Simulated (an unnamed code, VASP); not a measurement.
# HfS2 in two plane-wave programs, part 2 of 2

Aim: how closely do two programs agree when they are given the same cell, functional and k mesh? The cell is taken from a series of runs on this material, whose earlier steps may have relaxed, scaled, displaced or heated it; both programs get it as it stands.

VASP 6.6.1 and the unnamed code.

So far: Starting point; VASP: zone-centre phonons, PBE with D3(BJ), pair 1.

### Step 3. The unnamed code: zone-centre phonons, PBE with D3(BJ), pair 1

Level of this step: the unnamed code beside VASP: Kohn-Sham DFT, plane waves, PBE with D3(BJ) (unnamed code).

The unnamed code runs on its PAW soft_1 files.

The same cell, functional and mesh now go to the unnamed code, which takes its cutoff from its data sets.

input.yaml reads:

```yaml
crystal:
  lattice:
    - [3.5459461602, 0.0, 0.0]
    - [-1.7729730801, 3.0708794552, 0.0]
    - [0.0, 0.0, 5.4878851573]
  atoms:
    - { symbol: S, position: [0.6666666667, 0.3333333333, 0.7327419974] }
    - { symbol: S, position: [0.3333333333, 0.6666666667, 0.2672580026] }
    - { symbol: Hf, position: [0.0, 0.0, 0.0] }
kpoints:
  mp_grid: { grid: [9, 9, 6] }
hamiltonian:
  xc: pbe
  dispersion: d3bj
  pseudopotentials: { kind: paw, paw: { folder: soft_1 } }
scf:
  occupations: { method: fixed }
output:
  eigenvalues: true
phonons:
  method: dfpt
  dielectric: true
  rigid_motions: translations
```

On the command line:

```console
> dft run input.yaml --threads 4 --pin off --max-ram 10240MiB --backend cpu --events-out ev --progress --plain --runs-dir out
```

Numbers of over 12 decimals in the logs are rounded to 6 here.

What it wrote:

```text
Engine: dft, aarch64-unknown-linux-gnu
Pseudopotentials: kind: paw
Pseudopotential: S, paw, valence charge 6, recommended cutoff 420 eV (normal), soft_1/S.paw
Pseudopotential: Hf, paw, valence charge 26, recommended cutoff 420 eV (normal), soft_1/Hf.paw
Functional definition: PBE
  parameter kappa = 0.804
  parameter beta = 0.066725
  exchange = pbe_x(kappa = kappa, mu = beta*pi^2/3)
  correlation = pbe_c(beta = beta)
Crystal: 3 atoms, lattice volume = 59.759 Å³
Basis set: ecut = 420 eV, 1141 PW (Γ), exchange–correlation on 48×48×80 points (8 copies of the dense FFT grid, shifted against one another)
Bands: 23, of which v1, the nominal top of the filled ones, is band 19 counted from 1 (18 counted from 0)
Symmetry: 12 space group operations
k-points: 140 of 486 (irreducible under 2 space group operations, time reversal used)
Non-local potential: S, projectors of the file, l = 0: 2, l = 1: 2, l = 2: 1
Non-local potential: Hf, projectors of the file, l = 0: 3, l = 1: 2, l = 2: 2, l = 3: 3
PAW form: soft (Blöchl's): semilocal exchange-correlation on the pseudo side does not see the compensation charge
PAW one-centre angular grid: S, 110 points (default); XC on 64 Gauss nodes
PAW one-centre angular grid: Hf, 590 points (default); XC on 64 Gauss nodes
Initial density: superposition of atomic densities (chi_scale 0.1, normalization cell, long waves kept (reshape's long-wave potential 0.05 eV rms))
Initial wavefunctions: pseudopotential atomic-orbital guess
Functional: x = pbe(κ = 0.804, μ = 0.219515), c = pbe(β = 0.066725)
SCF iter   1: F=—  HF=-17533.747406 eV  |F-HF|=—  |Δ(HF+E_count)|=         —  Δρ=6.76e-2  dr2=8.44e0  ethr=3.10e-3  ⟨swp⟩=4.5  Hψ=12728  notcnv=0  defer=264
preconditioner: auto → Resta (q_TF=auto, 2.530 Å⁻¹)  ε∞=5.4  [insulator: Δε(μ)=0.038 eV  Ē_g=12.489 eV  n_scr=22 (ndim 8)  ℏωp=26.3 eV  f_vac=0.002  ε∞_Penn≈5.4]
SCF iter   2: F=—  HF=-17532.170914 eV  |F-HF|=—  |Δ(HF+E_count)|=    1.58e0  Δρ=2.60e-2  dr2=6.91e-1  ethr=3.10e-3  ⟨swp⟩=3.0  Hψ=7227  notcnv=0  defer=238
SCF iter   3: F=—  HF=-17531.979871 eV  |F-HF|=—  |Δ(HF+E_count)|=   1.91e-1  Δρ=1.32e-2  dr2=1.48e-1  ethr=1.82e-3  ⟨swp⟩=2.0  Hψ=5586  notcnv=0  defer=270
SCF iter   4: F=—  HF=-17531.948330 eV  |F-HF|=—  |Δ(HF+E_count)|=   3.15e-2  Δρ=6.37e-3  dr2=2.41e-2  ethr=3.89e-4  ⟨swp⟩=2.1  Hψ=6186  notcnv=0  defer=266
SCF iter   5: F=—  HF=-17531.949010 eV  |F-HF|=—  |Δ(HF+E_count)|=   6.80e-4  Δρ=2.15e-3  dr2=2.51e-3  ethr=6.35e-5  ⟨swp⟩=2.0  Hψ=5548  notcnv=0  defer=276
SCF iter   6: F=—  HF=-17531.950233 eV  |F-HF|=—  |Δ(HF+E_count)|=   1.22e-3  Δρ=4.35e-4  dr2=1.30e-4  ethr=6.60e-6  ⟨swp⟩=2.0  Hψ=5598  notcnv=0  defer=276
SCF iter   7: F=—  HF=-17531.950440 eV  |F-HF|=—  |Δ(HF+E_count)|=   2.07e-4  Δρ=1.19e-4  dr2=1.46e-5  ethr=3.43e-7  ⟨swp⟩=2.0  Hψ=5912  notcnv=0  defer=196
SCF iter   8: F=—  HF=-17531.950463 eV  |F-HF|=—  |Δ(HF+E_count)|=   2.32e-5  Δρ=3.09e-5  dr2=5.88e-7  ethr=3.85e-8  ⟨swp⟩=2.0  Hψ=5322  notcnv=0  defer=99
SCF iter   9: F=—  HF=-17531.950464 eV  |F-HF|=—  |Δ(HF+E_count)|=   9.44e-7  Δρ=9.06e-6  dr2=6.41e-8  ethr=1.55e-9  ⟨swp⟩=2.0  Hψ=5438  notcnv=0  defer=14
SCF iter  10: F=—  HF=-17531.950464 eV  |F-HF|=—  |Δ(HF+E_count)|=   1.04e-7  Δρ=2.12e-6  dr2=3.65e-9  ethr=1.69e-10  ⟨swp⟩=2.0  Hψ=5547  notcnv=0  defer=14
SCF iter  11: F=—  HF=-17531.950464 eV  |F-HF|=—  |Δ(HF+E_count)|=   4.70e-9  Δρ=7.50e-7  dr2=6.45e-10  ethr=9.61e-12  ⟨swp⟩=2.0  Hψ=5341  notcnv=0  defer=14
SCF iter  12: F=-17531.950464 eV  HF=-17531.950464 eV  |F-HF|=0.00e0  |Δ(HF+E_count)|=  7.28e-11  Δρ=1.31e-7  dr2=1.08e-11  ethr=1.00e-12  ⟨swp⟩=9.2  Hψ=24330  notcnv=0
SCF 1 converged in 12 iterations: F = -17531.950464 eV  dr2 = 1.08e-11
  greatest PAW one-centre occupation: 0.999 electrons in one spin orbital (limit 2), on the Hf atom at site 2 (counted from 0), in its partial waves of l = 0
NSCF: frozen V_eff on 70 k-points
DFPT response loops at Γ: preconditioner auto → Resta (q_TF=auto, 2.530 Å⁻¹)  ε∞=11.6 (no band partly filled); β = 1.00, the filter's whole step (`scf.mixing.beta` (0.50) is not read by the response loops at its default; to damp them type it under 1.00, their step now; it binds the ground state too); Broyden in place of MSR1
── the response to a field inside a basis, on 14×14×8 k-points: an SCF that follows is theirs, and a resumed run solves both again ──
Bands: 20, of which v1, the nominal top of the filled ones, is band 19 counted from 1 (18 counted from 0)
k-points: 420 of 1568 (irreducible under 4 space group operations)
Initial density: handed on by an earlier stage of this run
Initial wavefunctions: pseudopotential atomic-orbital guess (no wavefunctions were taken with the density)
Eigensolver: Dense (420 Hₖ)
SCF iter   1: F=—  HF=-17531.947237 eV  |F-HF|=—  |Δ(HF+E_count)|=         —  Δρ=1.36e-4  dr2=6.57e-6  ethr=1.00e-1
preconditioner: auto → Resta (q_TF=auto, 2.530 Å⁻¹)  ε∞=7.9  [insulator: Δε(μ)=0.527 eV  Ē_g=9.986 eV  n_scr=22 (ndim 8)  ℏωp=26.3 eV  f_vac=0.017  ε∞_Penn≈7.9]
SCF iter   2: F=—  HF=-17531.947235 eV  |F-HF|=—  |Δ(HF+E_count)|=   1.65e-6  Δρ=8.67e-5  dr2=2.79e-6  ethr=1.73e-8
SCF iter   3: F=—  HF=-17531.947235 eV  |F-HF|=—  |Δ(HF+E_count)|=   2.21e-7  Δρ=3.89e-5  dr2=3.10e-7  ethr=7.34e-9
SCF iter   4: F=-17531.947236 eV  HF=-17531.947235 eV  |F-HF|=1.57e-8  |Δ(HF+E_count)|=   1.49e-7  Δρ=1.04e-5  dr2=3.11e-8  ethr=8.16e-10
SCF 1 converged in 4 iterations: F = -17531.947236 eV  dr2 = 3.11e-8
DFPT response loops at Γ: preconditioner auto → Resta (q_TF=auto, 2.530 Å⁻¹)  ε∞=10.7 (no band partly filled); β = 1.00, the filter's whole step (`scf.mixing.beta` (0.50) is not read by the response loops at its default; to damp them type it under 1.00, their step now; it binds the ground state too); Broyden in place of MSR1
WARN: field response: ε∞ stands inside a basis, on 14×14×8 points; the force constants stand on the 9×9×6 k-mesh, whose period is 12.55 times the interband length at k = (0.0000, 0.4444, 0.0000), direct gap 2.499 eV, under 14: take them and everything formed from them as unconverged, and compare with a denser kpoints.mp_grid
SCF converged after 12 iterations
Free energy (F): -17531.950464 eV
Harris-Foulkes:  -17531.950464 eV  (|F-HF|=0.00e0)
Internal energy: -17531.950464 eV  (E = F + TS)
E sigma→0 (E₀):  -17531.950464 eV
Fermi energy:    10.688955 eV
--- Per-component energies (eV) ---
  E_band       = -162.923087
  E_kinetic    = 620.075322
  E_local      = -8867.182049  (includes V_loc(G=0)·N_el)
  E_nonlocal   = 130.393099
  E_hartree    = 4227.682621
  E_xc         = -445.377853
  E_vxc        = -421.597971  (∫ρ·V_xc dr)
  E_paw        = -8915.372857  (= ΣΔE_a)
  E_vpaw       = -79.976707  (= ΣTr[D̂ρ^β])
  E_aug_tail   = 0.000071  (compensation charges beyond the density's cutoff)
  E_ewald      = -4281.047158
  E_disp       = -1.121659  (pairwise vdW)
  E_smearing   = -0.000000  (= −TS)
  E_closure    = 0.000000  (closes the sum)
  Σ components = -17531.950464   (vs F -17531.950464, Δ=0.00e0)
--- Band table (eV; the first three rows and the last of 140) ---
  k-point 0: bands = [... 15 lower, 7.4207, 10.2829, 10.2829, 10.6890, 12.2705, 12.2705, 12.7203, 15.3649]
  k-point 1: bands = [... 15 lower, 7.4456, 10.0417, 10.1967, 10.1967, 12.2453, 12.2453, 12.9084, 15.5668]
  k-point 2: bands = [... 15 lower, 7.4982, 8.8174, 10.0307, 10.0307, 12.1936, 12.1936, 13.0566, 16.0155]
  k-point 139: bands = [... 15 lower, 7.7661, 7.7798, 8.3605, 9.0012, 12.7321, 12.7748, 14.5907, 15.7645]
--- Phonons (Γ-DFPT): 4 representative perturbations + reference, on 140 of 486 k-points (Σ response iterations 16) ---
  k mesh reduced under 2 symmetry operations, with k and −k counted as one. Each operation leaves every solved perturbation unchanged. A smaller set is not considered because the run solves the response to a homogeneous field
  ASR residual: 4.126e-5 → 0.000e0 eV/Å²; symmetrization residual: 7.103e-5 eV/Å²
  pairwise dispersion correction: d3bj (s6 = 1.0, s8 = 0.7875, a1 = 0.4289, a2_bohr = 4.4407), with the weights of each atom's references fixed at the reference crystal's, and the forces and stress that the weights' published response gives there kept as a pressure on the atom's counted neighbours (hamiltonian.dispersion)
  ASR residual per site (eV/Å²): 4.13e-5 4.13e-5 3.64e-5
  Γ frequencies (cm⁻¹): 0.00 0.00 0.00 162.91 162.91 266.53 266.53 316.39 352.74
  ε∞ (high-frequency dielectric tensor):
       11.984483    -0.000000     0.000000
        0.000000    11.984483     0.000000
        0.000000    -0.000000     7.690985
  ε⁰ (static dielectric tensor: ions relaxed, cell fixed):
       41.480745    -0.000000     0.000000
       -0.000000    41.480745    -0.000000
        0.000000    -0.000000     8.628313
  ε⁰ − ε∞ (ionic part):
       29.496262    -0.000000     0.000000
       -0.000000    29.496262    -0.000000
        0.000000    -0.000000     0.937328
  softest optical mode at Γ: 162.91 cm⁻¹; the repairs (sum rule, projections) moved no ω² at Γ by more than (2.40 cm⁻¹)²
  Born effective charges Z* (e; rows j = field, columns β = displacement):
    site 0:
        -3.34840    0.00000   -0.00000
        -0.00000   -3.34840    0.00000
        -0.00000   -0.00000   -1.15926
    site 1:
        -3.34840    0.00000   -0.00000
        -0.00000   -3.34840    0.00000
        -0.00000   -0.00000   -1.15926
    site 2:
         6.69679   -0.00000    0.00000
         0.00000    6.69679   -0.00000
         0.00000    0.00000    2.31852
  Z* charge neutrality: 2.287e-3 e pre-enforcement
  solved inside a basis spanned on kpoints, on 14×14×8 k-points, its susceptibility summed on 16×16×10: ε∞ is read to err by 4.5e-2, Z* by 3.6e-2 e (field_mesh: kpoints solves on kpoints); Z* is corrected for what the basis lacks
  optical modes at Γ without the LO–TO term, one row a degenerate level:
      ω (cm⁻¹)  modes    IR ((D/Å)²/amu)
        162.91      2            43.8662
        266.53      2             0.0000
        316.39      1             2.6290
        352.74      1             0.0000
  optical modes at Γ + LO–TO along q̂ = [1.0000, 0.0000, 0.0000]:
      ω (cm⁻¹)  modes    IR ((D/Å)²/amu)
        162.91      1            21.9331
        266.53      2             0.0000
[...]
optical modes at Γ + LO–TO along q̂ = [0.0000, 1.0000, 0.0000]:
      ω (cm⁻¹)  modes    IR ((D/Å)²/amu)
[...]
266.53      2             0.0000
        303.08      1            21.9331
        316.39      1             2.6290
        352.74      1             0.0000
  optical modes at Γ + LO–TO along q̂ = [0.0000, 0.0000, 1.0000]:
      ω (cm⁻¹)  modes    IR ((D/Å)²/amu)
        162.91      2            43.8662
        266.53      2             0.0000
        335.12      1             2.6290
        352.74      1             0.0000
```

Elapsed: 1.7 min, on 4 threads of Arm Neoverse V1, shared host; peak memory 1.9 GiB.

In the SCF lines HF is the Harris–Foulkes energy and dr2 the Hartree energy of the density residual, in eV; the loop may stop once dr2 is under the threshold and the program's other checks hold. Hψ counts applications of the Hamiltonian.

### Step 4. Comparison

Known differences besides the potentials themselves: fixed occupations in the unnamed code, narrow Gaussian smearing in VASP; the data sets hold 38 valence electrons in the unnamed code (on its PAW soft_1 files) and 22 in VASP; the cutoff is 420 eV in the unnamed code and 500 eV in VASP; the unnamed code takes the dispersion share of the force constants at frozen C6 weights, VASP differentiates the full forces; VASP uses finite displacements, the unnamed code perturbation theory. Total energies have different zeros and are not compared.

The two programs side by side:

```tsv
quantity	unnamed code	VASP	difference
optical mode 1 to 2 (cm⁻¹)	162.9	161.4	+0.94 %
optical mode 3 to 4 (cm⁻¹)	266.5	265.8	+0.26 %
optical mode 5 (cm⁻¹)	316.4	317.0	-0.18 %
optical mode 6 (cm⁻¹)	352.7	353.1	-0.11 %
```

Modes are paired by rising frequency, not by their patterns, so a pair may set unlike modes beside each other; they are those without the splitting of longitudinal modes.

### Step 5. The unnamed code: zone-centre phonons, PBE with D3(BJ), pair 2

Second derivatives magnify differences that forces hide, and they need a tight electronic threshold. The cell compared in this pair holds 61.06 Å³, against 59.76 Å³ for the pair before.

The cell is taken from a series of runs on this material, whose earlier steps may have relaxed, scaled, displaced or heated it; both programs get it as it stands.

input.yaml, the sections that differ from step 3:

```yaml
crystal:
  lattice:
    - [3.563826376, 0.0, 0.0]
    - [-1.781913188, 3.0863641763, 0.0]
    - [0.0, 0.0, 5.5510640668]
  atoms:
    - { symbol: S, position: [0.6666666667, 0.3333333333, 0.7363292197] }
    - { symbol: S, position: [0.3333333333, 0.6666666667, 0.2636707803] }
    - { symbol: Hf, position: [0.0, 0.0, 0.0] }
# kpoints, hamiltonian, scf, output, phonons: as in step 3
```

What it wrote:

```text
[...]
Crystal: 3 atoms, lattice volume = 61.058 Å³
Basis set: ecut = 420 eV, 1153 PW (Γ), exchange–correlation on 48×48×80 points (8 copies of the dense FFT grid, shifted against one another)
Bands: 23, of which v1, the nominal top of the filled ones, is band 19 counted from 1 (18 counted from 0)
Symmetry: 12 space group operations
k-points: 140 of 486 (irreducible under 2 space group operations, time reversal used)
[...]
optical modes at Γ + LO–TO along q̂ = [1.0000, 0.0000, 0.0000]:
      ω (cm⁻¹)  modes    IR ((D/Å)²/amu)
[...]
optical modes at Γ + LO–TO along q̂ = [0.0000, 1.0000, 0.0000]:
      ω (cm⁻¹)  modes    IR ((D/Å)²/amu)
[...]
optical modes at Γ + LO–TO along q̂ = [0.0000, 0.0000, 1.0000]:
      ω (cm⁻¹)  modes    IR ((D/Å)²/amu)
        159.37      2            43.8469
        263.83      2             0.0000
        331.15      1             2.4379
        346.33      1             0.0000
[key lines of the parts left out:]
SCF converged after 12 iterations
Free energy (F): -17531.977121 eV
Fermi energy:    10.264434 eV
```

Elapsed: 99 s, on 4 threads of Arm Neoverse V1, shared host; peak memory 1.9 GiB.

### Step 6. VASP: zone-centre phonons, PBE with D3(BJ), pair 2

The same cell, functional and mesh now go to VASP, with its own data sets.

INCAR reads:

```
SYSTEM = HfS2
PREC = Accurate
ENCUT = 500
EDIFF = 1E-08
NELM = 120
ISMEAR = 0
SIGMA = 0.01
LREAL = .FALSE.
ALGO = Normal
GGA = PE
IVDW = 12
NBANDS = 17
LASPH = .TRUE.
LORBIT = 11
LWAVE = .FALSE.
LCHARG = .FALSE.
ISIF = 2
IBRION = 6
NFREE = 2
POTIM = 0.015
NSW = 1
GGA_COMPAT = .FALSE.
EFERMI = MIDGAP
KPAR = 2
```

POSCAR reads:

```
HfS2
1.0
    3.5638263760      0.0000000000      0.0000000000
   -1.7819131880      3.0863641763      0.0000000000
    0.0000000000      0.0000000000      5.5510640668
S Hf
2 1
Direct
    0.6666666667      0.3333333333      0.7363292197
    0.3333333333      0.6666666667      0.2636707803
    0.0000000000      0.0000000000      0.0000000000
```

KPOINTS reads:

```
Automatic mesh
0
Gamma
9 9 6
0 0 0
```

PAW data sets: S and Hf_pv (PBE family, release 64).

On the command line:

```console
> mpirun -np 2 vasp_std
```

What it wrote:

```text
[... set-up lines as in an earlier step ...]
 entering main loop
       N       E                     dE             d eps       ncg     rms          rms(c)
DAV:   1     0.908220915121E+02    0.90822E+02   -0.10877E+04  2108   0.113E+03
DAV:   2    -0.193850584634E+02   -0.11021E+03   -0.10740E+03  2721   0.242E+02
DAV:   3    -0.243837357152E+02   -0.49987E+01   -0.49822E+01  2910   0.452E+01
DAV:   4    -0.244366721657E+02   -0.52936E-01   -0.52915E-01  2851   0.543E+00
[...]
DAV:  13    -0.227658293870E+02   -0.10128E-05   -0.74460E-06  2854   0.165E-02    0.269E-03
DAV:  14    -0.227658295312E+02   -0.14421E-06   -0.40044E-07  2698   0.387E-03    0.390E-03
DAV:  15    -0.227658295382E+02   -0.70122E-08   -0.55643E-08  2835   0.144E-03
   1 F= -.23861084E+02 E0= -.23861084E+02  d E =0.000000E+00
[... from here on, the cycles between the ionic steps are left out ...]
   2 F= -.23860506E+02 E0= -.23860506E+02  d E =0.000000E+00
   3 F= -.23860506E+02 E0= -.23860506E+02  d E =0.000000E+00
   4 F= -.23860844E+02 E0= -.23860844E+02  d E =0.000000E+00
   5 F= -.23858784E+02 E0= -.23858784E+02  d E =0.000000E+00
   6 F= -.23860601E+02 E0= -.23860601E+02  d E =0.000000E+00
   7 F= -.23860601E+02 E0= -.23860601E+02  d E =0.000000E+00
   8 F= -.23859181E+02 E0= -.23859181E+02  d E =0.000000E+00
   9 F= -.23859181E+02 E0= -.23859181E+02  d E =0.000000E+00
 Finite differences progress:
  Degree of freedom:   4/  4
  Displacement:        2/  2
  Total:               8/  8
```

From OUTCAR (step 6):

```text
 Edisp (eV)   -1.09526

 Edisp (eV)   -1.09526

  Total       0.77923     0.77923     0.80259     0.00000    -0.00000     0.00000
  in kB      20.44728    20.44728    21.06035     0.00000    -0.00000     0.00000
  external pressure =       20.65 kB  Pullay stress =        0.00 kB

 POSITION                                       TOTAL-FORCE (eV/Angst)
 -----------------------------------------------------------------------------------
      1.78191      1.02879      4.08741         0.000000     -0.000000     -0.059581
     -0.00000      2.05758      1.46365         0.000000     -0.000000     -0.195567
      0.00000      0.00000     -0.01500        -0.000000      0.000000      0.255147
 -----------------------------------------------------------------------------------
    total drift:                                0.000001      0.000000     -0.000003

  FREE ENERGIE OF THE ION-ELECTRON SYSTEM (eV)
  ---------------------------------------------------
  free  energy   TOTEN  =       -23.8591809693 eV

  energy  without entropy=      -23.8591809693  energy(sigma->0) =      -23.85918097

[... 1 part as in an earlier step ...]

[... 2 further parts left out ...]
[key lines of the parts left out:]
E-fermi :   4.8658
```

Levels, forces or a CONTCAR printed for this step are those of its last displaced cell, not of the structure at rest.

### Step 7. Comparison

What differs besides the data sets and the points named for the pairs above, as far as they apply: the data sets hold 38 valence electrons in the unnamed code (on its PAW soft_1 files) and 22 in VASP. Total energies have different zeros and are not compared.

Both answers:

```tsv
quantity	unnamed code	VASP	difference
optical mode 1 to 2 (cm⁻¹)	159.4	157.7	+1.07 %
optical mode 3 to 4 (cm⁻¹)	263.8	263.1	+0.29 %
optical mode 5 (cm⁻¹)	312.6	313.1	-0.15 %
optical mode 6 (cm⁻¹)	346.3	346.6	-0.08 %
```

Modes are paired by rising frequency, not by their patterns, so a pair may set unlike modes beside each other; they are those without the splitting of longitudinal modes.

### Step 8. Results

```yaml
r_m_s_difference_of_the_optical_zone_centre_modes_each_program_s_sorted_by_frequency_zone_centre_phonons_pbe_with_d3_bj_pair_1: 1.0 cm⁻¹
difference_in_optical_mode_1_to_2_zone_centre_phonons_pbe_with_d3_bj_pair_1: +0.9 %
r_m_s_difference_of_the_optical_zone_centre_modes_each_program_s_sorted_by_frequency_zone_centre_phonons_pbe_with_d3_bj_pair_2: 1.1 cm⁻¹
difference_in_optical_mode_1_to_2_zone_centre_phonons_pbe_with_d3_bj_pair_2: +1.1 %
```

The r.m.s. difference of the optical zone-centre modes, each program's sorted by frequency is 1.0 cm⁻¹ (zone-centre phonons, PBE with D3(BJ), pair 1). The data sets hold unlike numbers of valence electrons (38 in the unnamed code and 22 in VASP), so part of the differences may come from the potentials. Among the rows given in per cent, the largest difference of the zone-centre phonons, PBE with D3(BJ), pair 1 pair is in optical mode 1 to 2, +0.9 %. Among the rows given in per cent, the largest difference of the zone-centre phonons, PBE with D3(BJ), pair 2 pair is in optical mode 1 to 2, +1.1 %. Such differences can come from data sets, numerical settings and the points named under the comparisons, not from the functional's error against experiment.

[Lines on the potential files, build, host, timing and source positions are cut from VASP's logs without a mark.]

[Logs are printed without paths, hosts, clocks, repeated set-up lines and the standing remarks that a program may print on its own settings, such as how far it seeks lower states.]

[Hosts, paths, dates, database ids (printed as entryN), source tags and the programs' standing remarks are cut or masked in the printed files.]

[VASP runs that did not converge can be left out without a line of their own.]
